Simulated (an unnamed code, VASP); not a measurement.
## Cross-check of AlRu between VASP and the unnamed code

Wanted: the spread between two codes on one cell, functional and k mesh. The cell is taken from a series of runs on this material, whose earlier steps may have relaxed, scaled, displaced or heated it; both programs get it as it stands.

Main program and level: unnamed code; plane waves, with VASP 6.6.1 beside it; LDA.

**1. The starting structure**

It takes space group R-3m (No. 166, trigonal). Conventional cell: a = 4.219 Å, b = 4.219 Å, c = 5.084 Å, α = 90.00°, β = 90.00°, γ = 120.00°. Al has 8 Ru at 2.54 to 2.58 Å nearest. Ru has 8 Al at 2.54 to 2.58 Å nearest. Farther neighbours are not listed.

Coordinates:

```cif
data_structure
_symmetry_space_group_name_H-M 'R-3m:H'
_symmetry_Int_Tables_number 166
_cell_length_a 4.2188
_cell_length_b 4.2188
_cell_length_c 5.0835
_cell_angle_alpha 90.000
_cell_angle_beta 90.000
_cell_angle_gamma 120.000
_cell_volume 78.36
loop_
_atom_site_label
_atom_site_type_symbol
_atom_site_symmetry_multiplicity
_atom_site_Wyckoff_symbol
_atom_site_fract_x
_atom_site_fract_y
_atom_site_fract_z
_atom_site_occupancy
Al1 Al 3 a 0.00000 0.00000 0.00000 1
Ru1 Ru 3 b 0.00000 0.00000 0.50000 1
```

**2. VASP: zone-centre phonons, LDA**

Second derivatives magnify differences that forces hide, and they need a tight electronic threshold.

Lines of VASP's logs that name or quote its potential files are left out.

INCAR

```
SYSTEM = AlRu
PREC = Accurate
ENCUT = 500
EDIFF = 1E-08
NELM = 120
ISMEAR = 1
SIGMA = 0.2
LREAL = .FALSE.
ALGO = Normal
GGA = CA
NBANDS = 14
LASPH = .TRUE.
LORBIT = 11
LWAVE = .FALSE.
LCHARG = .FALSE.
ISIF = 2
IBRION = 8
GGA_COMPAT = .FALSE.
KPAR = 2
```

POSCAR

```
AlRu
1.0
    2.9671080434     -0.0160667021     -0.0160667021
   -0.0160667021      2.9671080434     -0.0160667021
   -0.0160667021     -0.0160667021      2.9671080434
Al Ru
1 1
Direct
    0.0000000000      0.0000000000      0.0000000000
    0.5000000000      0.5000000000      0.5000000000
```

KPOINTS

```
Automatic mesh
0
Gamma
16 16 16
0 0 0
```

PAW data sets: Al and Ru_pv (LDA family, release 64).

Started as:

```
$ mpirun -np 2 vasp_std
```

Numbers of over 12 decimals in the logs are rounded to 6 here.

Log:

```text
[banner, memory and clock lines left out]
running    2 mpi-ranks, on    1 nodes
 distrk:  each k-point on    1 cores,    2 groups
 distr:  one band on    1 cores,    1 groups

 POSCAR found type information on POSCAR AlRu
 POSCAR found :  2 types and       2 ions
 LDA part: xc-table for (Slater(with rela. corr.)+CA(PZ))
 , standard interpolation
 POSCAR, INCAR and KPOINTS ok, starting setup
 FFT: planning ... GRIDC
 FFT: planning ... GRID_SOFT
 FFT: planning ... GRID
 WAVECAR not read
 entering main loop
       N       E                     dE             d eps       ncg     rms          rms(c)
DAV:   1     0.111256522328E+03    0.11126E+03   -0.92811E+03 12076   0.110E+03
DAV:   2    -0.149836727395E+02   -0.12624E+03   -0.12071E+03 12936   0.316E+02
DAV:   3    -0.168572943522E+02   -0.18736E+01   -0.18620E+01 14412   0.407E+01
DAV:   4    -0.168715868174E+02   -0.14292E-01   -0.14288E-01 14750   0.359E+00
DAV:   5    -0.168718303865E+02   -0.24357E-03   -0.24347E-03 15074   0.388E-01    0.130E+01
DAV:   6    -0.162699432187E+02    0.60189E+00   -0.25882E+00 12240   0.185E+01    0.242E+00
DAV:   7    -0.161951755619E+02    0.74768E-01   -0.21218E-01 12450   0.547E+00    0.223E+00
DAV:   8    -0.161748995035E+02    0.20276E-01   -0.22882E-02 14532   0.117E+00    0.202E-01
DAV:   9    -0.161747351025E+02    0.16440E-03   -0.76274E-04 14734   0.165E-01    0.130E-01
DAV:  10    -0.161747158039E+02    0.19299E-04   -0.41713E-05 14218   0.772E-02    0.141E-02
DAV:  11    -0.161747146993E+02    0.11046E-05   -0.45507E-06 15204   0.261E-02    0.664E-03
DAV:  12    -0.161747146150E+02    0.84278E-07   -0.10832E-07 14466   0.352E-03    0.566E-04
DAV:  13    -0.161747146131E+02    0.19122E-08   -0.39687E-09 11166   0.749E-04
   1 F= -.16174715E+02 E0= -.16174267E+02  d E =-.134305E-02
 Linear response reoptimize wavefunctions to high precision
DAV:   1    -0.161747146131E+02    0.22737E-11   -0.44521E-10 11260   0.200E-04
 Linear response DOF=           2
 Linear response progress:
  Degree of freedom:   1/  2
       N       E                     dE             d eps       ncg     rms          rms(c)
RMM:   1    -0.665714015381E-02   -0.66571E-02    0.40552E-03 57062   0.112E+00
RMM:   2    -0.613987201429E-02    0.51727E-03   -0.40958E-04 45802   0.149E-01    0.624E-02
RMM:   3    -0.607417735219E-02    0.65695E-04   -0.17971E-04 45134   0.821E-02    0.293E-02
RMM:   4    -0.613781703815E-02   -0.63640E-04   -0.91296E-05 48197   0.549E-02    0.717E-03
RMM:   5    -0.613981061928E-02   -0.19936E-05   -0.26889E-06 46501   0.154E-02    0.192E-03
RMM:   6    -0.614327635331E-02   -0.34657E-05   -0.25928E-07 52845   0.421E-03    0.768E-04
RMM:   7    -0.614171841334E-02    0.15579E-05   -0.27030E-08 50253   0.123E-03    0.111E-04
RMM:   8    -0.614183339921E-02   -0.11499E-06   -0.39024E-09 52962   0.323E-04    0.837E-05
RMM:   9    -0.614193131759E-02   -0.97918E-07   -0.13697E-09 56525   0.973E-05    0.212E-05
RMM:  10    -0.614193556532E-02   -0.42477E-08   -0.87372E-10 55194   0.451E-05    0.331E-06
 first order change of Fermi-energy  -0.18920E-03
 force on displaced ion       1 direction 1 :  -7.999  -0.400  -0.400
 Linear response progress:
  Degree of freedom:   2/  2
       N       E                     dE             d eps       ncg     rms          rms(c)
RMM:   1    -0.531491621050E+00   -0.53149E+00    0.41828E+00 31747   0.644E+01
RMM:   2    -0.641491793284E+00   -0.11000E+00   -0.12130E-01 45437   0.311E+00    0.157E-01
RMM:   3    -0.641724962207E+00   -0.23317E-03   -0.21390E-03 53617   0.365E-01    0.887E-02
RMM:   4    -0.641275821350E+00    0.44914E-03   -0.22342E-04 54324   0.138E-01    0.205E-02
RMM:   5    -0.641206575586E+00    0.69246E-04   -0.17683E-05 58011   0.352E-02    0.101E-02
RMM:   6    -0.641152890021E+00    0.53686E-04   -0.17416E-06 58909   0.106E-02    0.740E-04
RMM:   7    -0.641154588575E+00   -0.16986E-05   -0.41067E-07 61532   0.241E-03    0.395E-04
RMM:   8    -0.641156837204E+00   -0.22486E-05   -0.41068E-07 62791   0.916E-04    0.120E-04
RMM:   9    -0.641157929677E+00   -0.10925E-05   -0.23313E-07 63109   0.479E-04    0.505E-05
RMM:  10    -0.641158727318E+00   -0.79764E-06   -0.16312E-07 65395   0.314E-04    0.959E-06
RMM:  11    -0.641158762632E+00   -0.35314E-07   -0.96560E-08 67988   0.210E-04    0.481E-06
RMM:  12    -0.641158720622E+00    0.42010E-07   -0.64941E-08 70588   0.170E-04    0.157E-06
RMM:  13    -0.641158685170E+00    0.35452E-07   -0.53679E-08 73240   0.146E-04    0.807E-07
RMM:  14    -0.641158684249E+00    0.92126E-09   -0.40424E-08 73153   0.134E-04    0.500E-07
 first order change of Fermi-energy  -0.44229E-03
 force on displaced ion       2 direction 1 :  -7.996  -0.402  -0.402
 Linear response finished
```

Parts of OUTCAR (step 2):

```text
ion  position               nearest neighbor table
   1  0.000  0.000  0.000-   2 2.54   2 2.54   2 2.58   2 2.58   2 2.58   2 2.58   2 2.58   2 2.58

  LATTYP: Found a trigonal (rhomboedric) cell.
 ALAT       =     2.9671950423
 COS(alpha) =    -0.0107999184

 Subroutine GETGRP returns: Found 12 space group operations
 (whereof 12 operations were pure point group operations)

The static configuration has the point symmetry D_3d.

 Found    417 irreducible k-points:

   k-points           NKPTS =    417   k-points in BZ     NKDIM =    417   number of bands    NBANDS=     14

   dimension x,y,z NGX =    24 NGY =   24 NGZ =   24
   dimension x,y,z NGXF=    48 NGYF=   48 NGZF=   48

   ENCUT  =  500.0 eV  36.75 Ry    6.06 a.u.   5.41  5.41  5.41*2*pi/ulx,y,z

   NELECT =      17.0000    total number of electrons

 k-points in reciprocal lattice and weights: Automatic mesh
   0.00000000  0.00000000  0.00000000       0.000
   0.06250000 -0.00000000 -0.00000000       0.001
   0.12500000 -0.00000000 -0.00000000       0.001
   0.18750000 -0.00000000 -0.00000000       0.001
   0.25000000 -0.00000000 -0.00000000       0.001
   0.31250000 -0.00000000 -0.00000000       0.001
   0.37500000 -0.00000000 -0.00000000       0.001
   0.43750000 -0.00000000 -0.00000000       0.001
   0.50000000 -0.00000000 -0.00000000       0.001
[...]
-0.43750000  0.50000000  0.43750000       0.001
   0.50000000  0.50000000  0.50000000       0.000

 average (electrostatic) potential at core
       1 -66.4375       2 -68.0946

  Total       -0.3927154     -0.3927154     -0.3927154      0.2455817      0.2455817      0.2455817
  in kB      -24.0894420    -24.0894420    -24.0894420     15.0641549     15.0641549     15.0641549
  external PRESSURE =     -24.0894420 kB  Pullay stress =       0.0000000 kB

  energy-cutoff  :      500.00
  volume of cell :       26.12
      direct lattice vectors                 reciprocal lattice vectors
     2.967108043 -0.016066702 -0.016066702     0.337048382  0.001835032  0.001835032
    -0.016066702  2.967108043 -0.016066702     0.001835032  0.337048382  0.001835032
    -0.016066702 -0.016066702  2.967108043     0.001835032  0.001835032  0.337048382

 POSITION                                       TOTAL-FORCE (eV/Angst)
 -----------------------------------------------------------------------------------
      0.00000      0.00000      0.00000        -0.000000      0.000000     -0.000000
      1.46749      1.46749      1.46749         0.000000     -0.000000      0.000000
 -----------------------------------------------------------------------------------
    total drift:                                0.000000     -0.000000     -0.000000

 Eigenvectors and eigenvalues of the dynamical matrix
 ----------------------------------------------------

   1 f  =   10.048592 THz    63.137164 2PiTHz  335.184940 cm-1    41.557617 meV
             X         Y         Z           dx          dy          dz
      0.000000  0.000000  0.000000    -0.512925   -0.512925   -0.512925
      1.467487  1.467487  1.467487     0.265030    0.265030    0.265030

   2 f  =    9.337757 THz    58.670858 2PiTHz  311.474051 cm-1    38.617843 meV
             X         Y         Z           dx          dy          dz
      0.000000  0.000000  0.000000    -0.684775    0.134990    0.549785
      1.467487  1.467487  1.467487     0.353691   -0.069723   -0.283968

   3 f  =    9.337757 THz    58.670858 2PiTHz  311.474051 cm-1    38.617843 meV
             X         Y         Z           dx          dy          dz
      0.000000  0.000000  0.000000    -0.239482    0.712774   -0.473292
      1.467487  1.467487  1.467487     0.123694   -0.368153    0.244458

   4 f/i=    0.000216 THz     0.001359 2PiTHz    0.007213 cm-1     0.000894 meV
             X         Y         Z           dx          dy          dz
      0.000000  0.000000  0.000000     0.265030    0.265030    0.265030
      1.467487  1.467487  1.467487     0.512925    0.512925    0.512925

   5 f/i=    0.001244 THz     0.007815 2PiTHz    0.041488 cm-1     0.005144 meV
             X         Y         Z           dx          dy          dz
      0.000000  0.000000  0.000000     0.142957    0.228473   -0.371430
      1.467487  1.467487  1.467487     0.276776    0.442342   -0.719119

   6 f/i=    0.001244 THz     0.007815 2PiTHz    0.041488 cm-1     0.005144 meV
             X         Y         Z           dx          dy          dz
      0.000000  0.000000  0.000000    -0.346354    0.296981    0.049373
      1.467487  1.467487  1.467487    -0.670570    0.574980    0.095589

 ELASTIC MODULI CONTR FROM IONIC RELAXATION (kBar)
 Direction    XX          YY          ZZ          XY          YZ          ZX
 --------------------------------------------------------------------------------
 XX           0.0000      0.0000      0.0000      0.0000      0.0000      0.0000
 YY           0.0000      0.0000      0.0000      0.0000      0.0000      0.0000
 ZZ           0.0000      0.0000      0.0000      0.0000      0.0000      0.0000
 XY           0.0000      0.0000      0.0000      0.0000      0.0000      0.0000
 YZ           0.0000      0.0000      0.0000      0.0000      0.0000      0.0000
 ZX           0.0000      0.0000      0.0000      0.0000      0.0000      0.0000
 --------------------------------------------------------------------------------
```

**3. The unnamed code: zone-centre phonons, LDA**

The unnamed code runs on its PAW soft_1 files.

The same cell, functional (in two slightly different forms), mesh and smearing now go to the unnamed code, which takes its cutoff from its data sets.

input.yaml

```yaml
crystal:
  lattice:
    - [2.9671080434, -0.0160667021, -0.0160667021]
    - [-0.0160667021, 2.9671080434, -0.0160667021]
    - [-0.0160667021, -0.0160667021, 2.9671080434]
  atoms:
    - { symbol: Al, position: [0.0, 0.0, 0.0] }
    - { symbol: Ru, position: [0.5, 0.5, 0.5] }
kpoints:
  mp_grid: { grid: [16, 16, 16] }
hamiltonian:
  xc: lda
  pseudopotentials: { kind: paw, paw: { folder: soft_1 }, xc_functional: pbe }
scf:
  occupations: { method: methfessel_paxton, width: 0.2 }
output:
  eigenvalues: true
phonons:
  method: dfpt
```

Started as:

```
$ dft run input.yaml --threads 4 --pin off --max-ram 10240MiB --backend cpu --events-out ev --progress --plain --runs-dir out
```

Log:

```text
Engine: dft, aarch64-unknown-linux-gnu
Pseudopotentials: kind: paw
Pseudopotential: Al, paw, valence charge 3, recommended cutoff 420 eV (normal), soft_1/Al.paw
Pseudopotential: Ru, paw, valence charge 16, recommended cutoff 420 eV (normal), soft_1/Ru.paw
Functional definition: SPW92
  exchange = slater_x
  correlation = pw_c
Crystal: 2 atoms, lattice volume = 26.119 Å³
Basis set: ecut = 420 eV, 485 PW (Γ), exchange–correlation on 40×40×40 points (8 copies of the dense FFT grid, shifted against one another)
Bands: 14, of which v1, the nominal top of the filled ones, is band 10 counted from 1 (9 counted from 0)
Symmetry: 12 space group operations
k-points: 1098 of 4096 (irreducible under 2 space group operations, time reversal used)
Non-local potential: Al, projectors of the file, l = 0: 2, l = 1: 2, l = 2: 1
Non-local potential: Ru, projectors of the file, l = 0: 3, l = 1: 2, l = 2: 2, l = 3: 1
PAW form: soft (Blöchl's): semilocal exchange-correlation on the pseudo side does not see the compensation charge
PAW frozen core: Al, regenerated for the run's functional, and the local potential with it (the file was generated under x = pbe(κ = 0.804, μ = 0.219515), c = pbe(β = 0.066725))
PAW frozen core: Ru, regenerated for the run's functional, and the local potential with it (the file was generated under x = pbe(κ = 0.804, μ = 0.219515), c = pbe(β = 0.066725))
PAW one-centre angular grid: Al, 110 points (default); XC on 64 Gauss nodes
PAW one-centre angular grid: Ru, 590 points (default); XC on 64 Gauss nodes
Initial density: superposition of atomic densities (chi_scale 0.1, normalization cell, long waves kept (reshape's long-wave potential 0.00 eV rms))
Initial wavefunctions: pseudopotential atomic-orbital guess
Functional: x = slater, c = lda
SCF iter   1: F=—  HF=-6273.545523 eV  |F-HF|=—  |Δ(HF+E_count)|=         —  Δρ=1.17e-1  dr2=4.18e0  ethr=3.10e-3  ⟨swp⟩=4.7  Hψ=74520  notcnv=0
preconditioner: auto → none  [metal: Δε(μ)=0.003 eV  Ē_g=8.936 eV  σ=0.200 eV  W_gap=0.01  n_scr=6 (ndim 8)  ℏωp=24.1 eV  f_vac=0.000  D(μ)=1.38/eV (n_scr^D=18)  sad-step TF]
SCF iter   2: F=—  HF=-6272.854456 eV  |F-HF|=—  |Δ(HF+E_count)|=   6.91e-1  S|Δr|=    0.00e0  Δρ=6.88e-2  dr2=1.53e0  ethr=3.10e-3  ⟨swp⟩=3.0  Hψ=34799  notcnv=0  defer=69
SCF iter   3: F=—  HF=-6272.491605 eV  |F-HF|=—  |Δ(HF+E_count)|=   3.63e-1  S|Δr|=    0.00e0  Δρ=3.98e-3  dr2=4.23e-3  ethr=3.10e-3  ⟨swp⟩=2.1  Hψ=25417  notcnv=0  defer=69
SCF iter   4: F=—  HF=-6272.490989 eV  |F-HF|=—  |Δ(HF+E_count)|=   6.17e-4  S|Δr|=    0.00e0  Δρ=5.10e-4  dr2=1.50e-5  ethr=2.22e-5  ⟨swp⟩=1.4  Hψ=25012  notcnv=0  defer=69
SCF iter   5: F=—  HF=-6272.490999 eV  |F-HF|=—  |Δ(HF+E_count)|=   1.04e-5  S|Δr|=    0.00e0  Δρ=1.03e-4  dr2=1.52e-6  ethr=7.92e-8  ⟨swp⟩=2.1  Hψ=25199  notcnv=0  defer=69
SCF iter   6: F=—  HF=-6272.491000 eV  |F-HF|=—  |Δ(HF+E_count)|=   9.97e-7  S|Δr|=    0.00e0  Δρ=1.80e-5  dr2=4.26e-8  ethr=8.00e-9  ⟨swp⟩=2.0  Hψ=24734  notcnv=0  defer=69
SCF iter   7: F=—  HF=-6272.491000 eV  |F-HF|=—  |Δ(HF+E_count)|=   1.48e-8  S|Δr|=    0.00e0  Δρ=3.40e-6  dr2=2.61e-9  ethr=2.24e-10  ⟨swp⟩=2.1  Hψ=25695  notcnv=0  defer=69
SCF iter   8: F=—  HF=-6272.491000 eV  |F-HF|=—  |Δ(HF+E_count)|=  7.19e-10  S|Δr|=    0.00e0  Δρ=2.17e-7  dr2=1.19e-11  ethr=1.37e-11  ⟨swp⟩=2.8  Hψ=24253  notcnv=0  defer=69
SCF iter   9: F=-6272.491000 eV  HF=-6272.491000 eV  |F-HF|=0.00e0  |Δ(HF+E_count)|=    0.00e0  S|Δr|=    0.00e0  Δρ=2.91e-8  dr2=2.60e-13  ethr=1.00e-12  ⟨swp⟩=5.1  Hψ=55199  notcnv=0
SCF 1 converged in 9 iterations: F = -6272.491000 eV  dr2 = 2.60e-13
  greatest PAW one-centre occupation: 1.000 electrons in one spin orbital (limit 2), on the Ru atom at site 1 (counted from 0), in its partial waves of l = 0
DFPT response loops at Γ: preconditioner auto → Kerker (q_TF=auto, 2.587 Å⁻¹) (partly filled bands, converged f_vac=0.000); β = 1.00, the filter's whole step (`scf.mixing.beta` (0.50) is not read by the response loops under this deck's `scf.mixing.preconditioner`; to damp them name `kerker` or `kerker_dos`, under which they read `scf.mixing.beta`, and type it under 1.00, their step now; both keys bind the ground state too); Broyden in place of MSR1
SCF converged after 9 iterations
Stability not checked: this state was not tested for a lower state beside it, because cold or Methfessel-Paxton smearing, or corrected tetrahedra, fill the levels in a way that the test cannot read (fill_not_monotonic; see scf.lower_state_search)
Free energy (F): -6272.491000 eV
Harris-Foulkes:  -6272.491000 eV  (|F-HF|=0.00e0)
Internal energy: -6272.489679 eV  (E = F + TS)
E sigma→0 (E₀):  -6272.490670 eV
Entropy (-TS):   -0.001321 eV (-0.661 meV/atom)
Fermi energy:    16.218080 eV
--- Per-component energies (eV) ---
  E_band       = -118.226174
  E_kinetic    = 489.507387
  E_local      = -1793.809069  (includes V_loc(G=0)·N_el)
  E_nonlocal   = 431.805422
  E_hartree    = 648.532726
  E_xc         = -208.784696
  E_vxc        = -247.022831  (∫ρ·V_xc dr)
  E_paw        = -3829.027509  (= ΣΔE_a)
  E_vpaw       = -295.773159  (= ΣTr[D̂ρ^β])
  E_aug_tail   = 0.000598  (compensation charges beyond the density's cutoff)
  E_ewald      = -2011.341939
  E_core_change = 0.627401  (= ΣΔE_core)
  E_smearing   = -0.001321  (= −TS)
  E_closure    = -0.000000  (closes the sum)
  Σ components = -6272.491000   (vs F -6272.491000, Δ=0.00e0)
--- Band table (eV; the first three rows and the last of 1098) ---
  k-point 0: bands = [... 6 lower, 12.4796, 16.3437, 16.4235, 16.4235, 22.3348, 22.3585, 22.3585, 27.3414]
  k-point 1: bands = [... 6 lower, 12.5090, 16.2604, 16.3250, 16.4163, 21.9732, 22.5012, 22.5119, 27.1594]
  k-point 2: bands = [... 6 lower, 12.5853, 16.0027, 16.0653, 16.4380, 21.1195, 22.9369, 22.9382, 26.6728]
  k-point 1097: bands = [... 6 lower, 11.4854, 17.8725, 17.8725, 18.8297, 20.2869, 20.2869, 20.5729, 24.9420]
--- Phonons (Γ-DFPT): 2 representative perturbations + reference, on 1098 of 4096 k-points (Σ response iterations 6) ---
  k mesh reduced under 2 symmetry operations, with k and −k counted as one. Each operation leaves every solved perturbation unchanged. A smaller set is not used because it would not reduce the number of displacements times k-points to solve
  ASR residual: 4.494e-5 → 0.000e0 eV/Å²; symmetrization residual: 9.683e-7 eV/Å²
  ASR residual per site (eV/Å²): 6.08e-6 4.49e-5
  Γ frequencies (cm⁻¹): 0.00 0.00 0.00 308.81 308.81 332.30
  non-analytic LO–TO correction: not included (Born effective charges unavailable; polar crystals: no LO–TO splitting at Γ)
```

Elapsed: 19 s, on 4 threads of Arm Neoverse V2, shared host; peak memory 1.3 GiB.

In the SCF lines HF is the Harris–Foulkes energy and dr2 the Hartree energy of the density residual, in eV; the loop may stop once dr2 is under the threshold and the program's other checks hold. Hψ counts applications of the Hamiltonian.

**4. Side by side**

Known differences besides the potentials themselves: the two LDA forms differ slightly; the data sets hold 19 valence electrons in the unnamed code (on its PAW soft_1 files) and 17 in VASP; the cutoff is 420 eV in the unnamed code and 500 eV in VASP; VASP's log shows a relativistic correction to its local exchange, the unnamed code's none. Total energies have different zeros and are not compared.

Compared:

```
                  quantity  unnamed  VASP  difference
optical mode 1 to 2 (cm⁻¹)   308.8  311.5     -0.86 %
     optical mode 3 (cm⁻¹)   332.3  335.2     -0.86 %
```

Modes are paired by rising frequency, not by their patterns, so a pair may set unlike modes beside each other; they are those without the splitting of longitudinal modes.

**5. What came out**

| Quantity | Value |
| --- | --- |
| r.m.s. difference of the optical zone-centre modes, each program's sorted by frequency (zone-centre phonons, LDA) | 2.7 cm⁻¹ |
| difference in optical mode 3 (zone-centre phonons, LDA) | -0.9 % |

What this shows: The r.m.s. difference of the optical zone-centre modes, each program's sorted by frequency is 2.7 cm⁻¹ (zone-centre phonons, LDA). The data sets hold unlike numbers of valence electrons (19 in the unnamed code and 17 in VASP), so part of the differences may come from the potentials. Among the rows given in per cent, the largest difference of the zone-centre phonons, LDA pair is in optical mode 3, -0.9 %. Such differences can come from data sets, numerical settings and the points named under the comparisons, not from the functional's error against experiment.

[Lines on the potential files, build, host, timing and source positions are cut from VASP's logs without a mark.]

[Logs are printed without paths, hosts, clocks, repeated set-up lines and the standing remarks that a program may print on its own settings, such as how far it seeks lower states.]

[Hosts, paths, dates, database ids (printed as entryN), source tags and the programs' standing remarks are cut or masked in the printed files.]

[VASP runs that did not converge can be left out without a line of their own.]
